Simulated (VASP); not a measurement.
# SmNb (P6_3/mmc) in VASP: notebook, part 3 of 3

VASP 6.6.1. Earlier steps stand in the parts before.

### Step 6. Single point, PBE

Input file INCAR:

```
SYSTEM = SmNb
PREC     = Accurate       ! precision mode
ENCUT    = 500            ! plane-wave cutoff, eV
EDIFF    = 1E-6           ! SCF threshold, eV
ISMEAR   = 0              ! smearing method
SIGMA    = 0.1            ! smearing width, eV
LREAL    = .False.        ! projectors in reciprocal space
LASPH    = .True.         ! aspherical terms in the spheres
NELM     = 200            ! most SCF steps
ALGO     = Normal         ! electronic algorithm
ISIF     = 2              ! what is computed and relaxed
LWAVE    = .False.        ! write WAVECAR
LCHARG   = .True.         ! write CHGCAR
GGA      = PE             ! functional
LELF     = .True.         ! ELF
LVHAR    = .True.       
NBANDS   = 58             ! bands
GGA_COMPAT= .False.      
LMAXMIX  = 6              ! l up to which the mixer works
```

Input file KPOINTS:

```
regular mesh
0
Gamma
  6 6 2
  0 0 0
```

Input file POSCAR:

```
SmNb
1.0
    5.3942690727      0.0000000000      0.0000000000
   -2.6971345363      4.6715740518      0.0000000000
    0.0000000000      0.0000000000      8.3015545666
Sm Nb
4 4
Direct
    0.0000000000      0.0000000000      0.0000000000
    0.0000000000      0.0000000000      0.5000000000
    0.3333333333      0.6666666667      0.2500000000
    0.6666666667      0.3333333333      0.7500000000
    0.3333333333      0.6666666667      0.6061341924
    0.6666666667      0.3333333333      0.1061341924
    0.6666666667      0.3333333333      0.3938658076
    0.3333333333      0.6666666667      0.8938658076
```

Potentials or basis: VASP PAW PBE potentials, release 64 (Sm_3, Nb_sv), 4f in core.

Started as:

```
> cat potpaw_PBE.64/Sm_3/POTCAR potpaw_PBE.64/Nb_sv/POTCAR > POTCAR
> mpirun -np 1 vasp_std > vasp.out
```

Wall time 3.8 min (1 thread of Intel Xeon Platinum 8259CL at 2.50GHz (Skylake/Cascade Lake), shared host); peak memory 0.37 GiB.

It converged, with:

| Item | Value |
| --- | --- |
| Free energy | -56.0482 eV |
| Pressure | 0.3 GPa |
| Largest force | 0.096 eV/Å |
| Band gap on the k mesh | zero (bands 48 and 49 overlap by 0.57 eV) |

Forces in eV/Å, atoms in the order of the input:
```
Sm   0.000  0.000  0.000
Sm   0.000  0.000  0.000
Sm   0.000  0.000  0.000
Sm   0.000  0.000  0.000
Nb   0.000  0.000 -0.096
Nb   0.000  0.000 -0.096
Nb   0.000  0.000  0.096
Nb   0.000  0.000  0.096
```

Stress tensor (GPa, compression positive):
```
0.19 0.00 0.00
0.00 0.19 0.00
0.00 0.00 0.49
```

Levels at points of the mesh, in eV from the Fermi level:
```tsv
k point	band 46	band 47	band 48	band 49	band 50	band 51
(0.00, 0.00, 0.00)	-0.27	-0.27	-0.20	-0.20	-0.07	-0.07
(0.50, 0.00, 0.00)	-0.65	-0.55	-0.45	-0.31	-0.18	1.05
(0.00, 0.00, 0.50)	-0.50	-0.44	-0.44	-0.44	-0.44	0.79
(0.50, 0.00, 0.50)	-0.61	0.13	0.13	0.52	0.52	0.76
```

Caveat: the k points lie up to 0.38 Å⁻¹ apart, too coarse for converged energies and pressures of a metal; spin-orbit coupling is left out, which moves the levels of the heavy elements; the 4f electrons are frozen in the core, so they carry no moment and show no levels.

### Step 7. Summary

| task | cell | k mesh | smearing | gap on the mesh (eV) | pressure (GPa) | relaxed volume (Å³/atom) | largest force (eV/Å) |
| --- | --- | --- | --- | --- | --- | --- | --- |
| single point | a = 5.394, b = 5.394, c = 8.302 Å, angles 90.0, 90.0, 120.0°, 8 atoms, atomic positions A | 4 × 4 × 2 | gaussian 0.2 eV | none | 0.4 | - | 0.01 |
| relaxation of cell and atoms | relaxed from a = 4.045, b = 4.045, c = 6.143 Å, angles 90.0, 90.0, 120.0°, 4 atoms, atomic positions B | 6 × 6 × 3 | gaussian 0.2 eV | none | 0.0 | 23.62 | - |
| relaxation of cell and atoms | relaxed from a = 4.628, b = 4.628, c = 4.888 Å, angles 90.0, 90.0, 120.0°, 4 atoms, atomic positions C | 5 × 5 × 4 | gaussian 0.2 eV | none | -0.1 | 29.48 | - |
| relaxation of cell and atoms | relaxed from a = 3.367, b = 3.367, c = 8.957 Å, angles 90.0, 90.0, 120.0°, 4 atoms, atomic positions D | 7 × 7 × 3 | gaussian 0.2 eV | none | 0.0 | 31.46 | - |
| single point | a = 5.394, b = 5.394, c = 8.302 Å, angles 90.0, 90.0, 120.0°, 8 atoms, atomic positions A | 6 × 6 × 2 | gaussian 0.1 eV | none | 0.3 | - | 0.10 |

Alike in all rows: level PBE; potentials or basis VASP PAW PBE potentials, release 64 (Sm_3, Nb_sv), 4f in core; no spin polarisation; cutoff (eV) 500.

Caveats: some runs use coarse meshes; spin-orbit coupling is left out, which moves the levels of the heavy elements; the 4f electrons are frozen in the core, so they carry no moment and show no levels; the highest band is partly filled, so the run has too few bands (at least some runs); the volume moved by over 15 % at a fixed basis, so the end points are rough (at least some runs); a cell axis changed by over 15 % at a fixed basis, so the end point is rough (at least some runs).

Total energies depend on the potentials used, so only differences within one code and one set of settings carry meaning.
